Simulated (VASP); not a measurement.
# LaBi (Fm-3m) in VASP: a series of runs

Runs on LaBi. Level: PBEsol. Tasks: single point, relaxation of volume and atoms at fixed shape.

Everything below comes from runs of VASP 6.6.1. Logs are shortened: lines on timing, memory, paths and dates and some standing lists are left out, and cuts for length are marked.

## Step 1: The cell of the first run

The structure is cubic, space group Fm-3m (No. 225). Conventional cell: a = 6.562 Å, b = 6.562 Å, c = 6.562 Å, α = 90.00°, β = 90.00°, γ = 90.00°. Within 4.3 Å of La (site symmetry m-3m) lie 6 Bi at 3.28 Å. Bi (site symmetry m-3m) has 6 La at 3.28 Å within 4.3 Å.

## Step 2: Single point, PBEsol

Input file INCAR:

```
PREC = Accurate
ENCUT = 500
EDIFF = 1E-6
ISMEAR = 1
SIGMA = 0.05
LREAL = False
LASPH = True
NELM = 200
ALGO = Normal
ISIF = 2
LWAVE = False
LCHARG = False
GGA = PS
NBANDS = 20
GGA_COMPAT = False
LMAXMIX = 6
```

Input file KPOINTS:

```
Automatic mesh
0
Gamma
  6 6 6
```

Input file POSCAR:

```
LaBi
1.0
    0.0000000000      3.2807898053      3.2807898053
    3.2807898053      0.0000000000      3.2807898053
    3.2807898053      3.2807898053      0.0000000000
La Bi
1 1
Direct
    0.0000000000      0.0000000000      0.0000000000
    0.5000000000      0.5000000000      0.5000000000
```

Potentials or basis: VASP PAW PBE potentials, release 64 (La, Bi_d).

Run with:

```console
$ cat potpaw_PBE.64/La/POTCAR potpaw_PBE.64/Bi_d/POTCAR > POTCAR
$ mpirun -np 1 vasp_std > vasp.out
```

OUTCAR:

```text
PREC = Accurate
   ENCUT = 500
   EDIFF = 1E-6
   ISMEAR = 1
   LREAL = False
   LASPH = True
   NELM = 200
   ISIF = 2
   GGA = PS

 ion  position               nearest neighbor table
   1  0.000  0.000  0.000-   2 3.28   2 3.28   2 3.28   2 3.28   2 3.28   2 3.28
   2  0.500  0.500  0.500-   1 3.28   1 3.28   1 3.28   1 3.28   1 3.28   1 3.28

  LATTYP: Found a face centered cubic cell.
 ALAT       =     6.5615796106

  Lattice vectors:

 A1 = (   0.0000000000,   3.2807898053,   3.2807898053)
 A2 = (   3.2807898053,   0.0000000000,   3.2807898053)
 A3 = (   3.2807898053,   3.2807898053,   0.0000000000)

Analysis of symmetry for initial positions (statically):
=====================================================================
 Subroutine PRICEL returns:
 Original cell was already a primitive cell.

 Routine SETGRP: Setting up the symmetry group for a
 face centered cubic supercell.

 Subroutine GETGRP returns: Found 48 space group operations
 (whereof 48 operations were pure point group operations)
 out of a pool of 48 trial point group operations.

The static configuration has the point symmetry O_h .

Analysis of symmetry for dynamics (positions and initial velocities):
=====================================================================
 Subroutine PRICEL returns:
 Original cell was already a primitive cell.

 Routine SETGRP: Setting up the symmetry group for a
 face centered cubic supercell.

 Subroutine GETGRP returns: Found 48 space group operations
 (whereof 48 operations were pure point group operations)
 out of a pool of 48 trial point group operations.

The dynamic configuration has the point symmetry O_h .

 Subroutine INISYM returns: Found 48 space group operations
 (whereof 48 operations are pure point group operations),
 and found     1 'primitive' translations

----------------------------------------------------------------------------------------

                                     Primitive cell

  volume of cell :      70.6261

  direct lattice vectors                    reciprocal lattice vectors
     0.000000000  3.280789805  3.280789805    -0.152402327  0.152402327  0.152402327
     3.280789805  0.000000000  3.280789805     0.152402327 -0.152402327  0.152402327
     3.280789805  3.280789805  0.000000000     0.152402327  0.152402327 -0.152402327

  length of vectors
     4.639737438  4.639737438  4.639737438     0.263968573  0.263968573  0.263968573

  position of ions in fractional coordinates (direct lattice)
[... 68 lines left out ...]
   ENCUT  =  500.0 eV  36.75 Ry    6.06 a.u.   8.46  8.46  8.46*2*pi/ulx,y,z
   NELM   =    200;   NELMIN=  2; NELMDL= -5     # of ELM steps
   EDIFF  = 0.1E-05   stopping-criterion for ELM
   LREAL  =      F    real-space projection
   EDIFFG = 0.1E-04   stopping-criterion for IOM
   NSW    =      0    number of steps for IOM
   IBRION =     -1    ionic relax: 0-MD 1-quasi-New 2-CG
   NFREE  =      0    steps in history (QN), initial steepest desc. (CG)
   ISIF   =      2    stress and relaxation
   ISYM   =      2    0-nonsym 1-usesym 2-fastsym
   POTIM  = 0.5000    time-step for ionic-motion
   TEBEG  =    0.0;   TEEND  =   0.0 temperature during run
   PSTRESS=    0.0 pullay stress
   NELECT =      26.0000    total number of electrons
   NUPDOWN=      -1.0000    fix difference up-down
   EMIN   =  10.00;   EMAX   =-10.00  energy-range for DOS
   EFERMI =   0.00;   METHOD = LEGACY
   ISMEAR =     1;   SIGMA  =   0.05  broadening in eV -4-tet -1-fermi 0-gaus
   EFERMI_NEDOS =   21; number of points for ismear=-14 and -15
   IALGO  =     38    algorithm
   IMIX   =      4    mixing-type and parameters
     AMIX     =   0.40;   BMIX     =  1.00
     AMIX_MAG =   1.60;   BMIX_MAG =  1.00
  volume/ion in A,a.u.               =      35.31       238.30
  Fermi-wavevector in a.u.,A,eV,Ry     =   1.173305  2.217225 18.730383  1.376644
  Thomas-Fermi vector in A             =   2.309720
   LORBIT       =      0    0 simple, 1 ext, 2 COOP (PROOUT), +10 PAW based schemes
   GGA     = PS    functional components
   LHFCALC =     F    Hartree Fock is set to
   AEXX    =    0.0000 exact exchange contribution
   IVDW    =     0    specifies the selected vdW correction
   LEPSILON=     F    determine dielectric tensor
   LRPA    =     F    only Hartree local field effects (RPA)
 non-spin polarized calculation
 Methfessel and Paxton  Order N= 1 SIGMA  =   0.05
  energy-cutoff  :      500.00
  volume of cell :       70.63
 maximum number of plane-waves:      1820
 NGX is ok and might be reduce to    36
   NGX = 17   NGY = 17   NGZ = 17

 number of electron      25.9999995 magnetization

 Free energy of the ion-electron system (eV)
  ---------------------------------------------------
  ext. energy  EPLUGINS =         0.00000000
  ---------------------------------------------------
  free energy    TOTEN  =       -11.77040306 eV

  energy without entropy =      -11.77065159  energy(sigma->0) =      -11.77048590

 E-fermi :   6.6965     XC(G=0):  -9.7281

 val. band max:        6.6532169267   @ k =   0.1667   0.1667   0.0000
 cond. band min:       6.7926529148   @ k =   0.3333   0.3333   0.0000
 fundamental gap:      0.1394359882
 Fermi energy:         6.6964964101

 k-point     1 :       0.0000    0.0000    0.0000
  band No.  band energies     occupation
      1     -25.8580      2.00000
      2     -14.7883      2.00000
      3     -14.7883      2.00000
      4     -14.7353      2.00000
      5     -14.7353      2.00000
      6     -14.7353      2.00000
[... 357 lines left out ...]
     19       9.0280      0.00000
     20       9.0864      0.00000

------------------------ aborting loop because EDIFF is reached ----------------------------------------

  FORCE on cell =-STRESS in cart. coord.  units (eV):
  Direction    XX          YY          ZZ          XY          YZ          ZX
  --------------------------------------------------------------------------------------
  -------------------------------------------------------------------------------------
  Total       -0.0375967     -0.0375967     -0.0375967      0.0000000      0.0000000      0.0000000
  in kB       -0.8528940     -0.8528940     -0.8528940      0.0000000      0.0000000      0.0000000
  external PRESSURE =      -0.8528940 kB  Pullay stress =       0.0000000 kB

 VOLUME and BASIS-vectors are now :
 -----------------------------------------------------------------------------
  energy-cutoff  :      500.00
  volume of cell :       70.63
      direct lattice vectors                 reciprocal lattice vectors
     0.000000000  3.280789805  3.280789805    -0.152402327  0.152402327  0.152402327
     3.280789805  0.000000000  3.280789805     0.152402327 -0.152402327  0.152402327
     3.280789805  3.280789805  0.000000000     0.152402327  0.152402327 -0.152402327

 POSITION                                       TOTAL-FORCE (eV/Angst)
 -----------------------------------------------------------------------------------
      0.00000      0.00000      0.00000        -0.000000      0.000000      0.000000
      3.28079      3.28079      3.28079         0.000000     -0.000000     -0.000000
 -----------------------------------------------------------------------------------
    total drift:                                0.000000      0.000000      0.000000

  FREE ENERGIE OF THE ION-ELECTRON SYSTEM (eV)
  ---------------------------------------------------
  free  energy   TOTEN  =       -11.7704030608 eV

  energy  without entropy=      -11.7706515864  energy(sigma->0) =      -11.77048590
```

Wall time 50 s (1 thread of Intel Xeon 8259CL, shared host); peak memory 0.22 GiB.

Results:

```yaml
Free_energy: -11.7704 eV
Pressure: -0.1 GPa
Band_gap_on_the_k_mesh: zero (bands 13 and 14 overlap by 0.55 eV)
```

Caveat: the PAW data sets were made with another functional, which shifts forces and pressure a little; spin-orbit coupling is left out, which moves the levels of the heavy elements.

## Step 3: Relaxation of volume and atoms at fixed shape, PBEsol

Input file INCAR:

```
PREC = Accurate
ENCUT = 500
EDIFF = 1E-7
ISMEAR = 1
SIGMA = 0.05
LREAL = False
LASPH = True
NELM = 200
ALGO = Normal
ISIF = 8
LWAVE = False
LCHARG = False
GGA = PS
IBRION = 2
NSW = 60
EDIFFG = -0.03
GGA_COMPAT = False
NELMIN = 4
LMAXMIX = 6
```

KPOINTS is that of step 2.

Input file POSCAR:

```
LaBi
1.0
    0.0000000000      3.2825000000      3.2825000000
    3.2825000000      0.0000000000      3.2825000000
    3.2825000000      3.2825000000      0.0000000000
La Bi
1 1
Direct
    0.0000000000      0.0000000000      0.0000000000
    0.5000000000      0.5000000000      0.5000000000
```

Potentials or basis: VASP PAW PBE potentials, release 64 (La, Bi_d).

Run with:

```console
$ cat potpaw_PBE.64/La/POTCAR potpaw_PBE.64/Bi_d/POTCAR > POTCAR
$ mpirun -np 1 vasp_std > vasp.out
```

Wall time 54 s (1 thread of Intel Xeon 8259CL, shared host); peak memory 0.22 GiB.

The run converged. Its results:

```yaml
Free_energy: -11.7704 eV
Relaxed_volume: 35.17 Å³/atom
Relaxed_cell: a = 4.634 Å, b = 4.634 Å, c = 4.634 Å, α = 60.00°, β = 60.00°, γ = 60.00°
Space_group_after_relaxing_to_0.1_Å: Fm-3m (No. 225)
Energy_gained_by_relaxing: 0.0 meV/atom
Ionic_steps: 2
Pressure_after_relaxing: 0.1 GPa
Band_gap_on_the_k_mesh: zero (bands 13 and 14 overlap by 0.55 eV)
```

Final structure:
```
La Bi
1.0
     0.00000    3.27642    3.27642
     3.27642    0.00000    3.27642
     3.27642    3.27642    0.00000
La Bi
1 1
Direct
  0.00000 0.00000 0.00000
  0.50000 0.50000 0.50000
```

Levels at points of the mesh, in eV from the Fermi level:
| k point | band 10 | band 11 | band 12 | band 13 | band 14 | band 15 | band 16 | band 17 |
| --- | --- | --- | --- | --- | --- | --- | --- | --- |
| (0.00, 0.00, 0.00) | -10.38 | 0.41 | 0.41 | 0.41 | 1.33 | 1.33 | 1.33 | 1.99 |
| (0.50, 0.00, 0.00) | -9.30 | -3.21 | -1.54 | -1.54 | 1.89 | 2.13 | 2.13 | 2.32 |
| (0.50, 0.50, 0.00) | -9.96 | -1.49 | -0.17 | -0.14 | -0.14 | 2.17 | 2.20 | 2.25 |

Caveat: the PAW data sets were made with another functional, which shifts forces and pressure a little; spin-orbit coupling is left out, which moves the levels of the heavy elements.
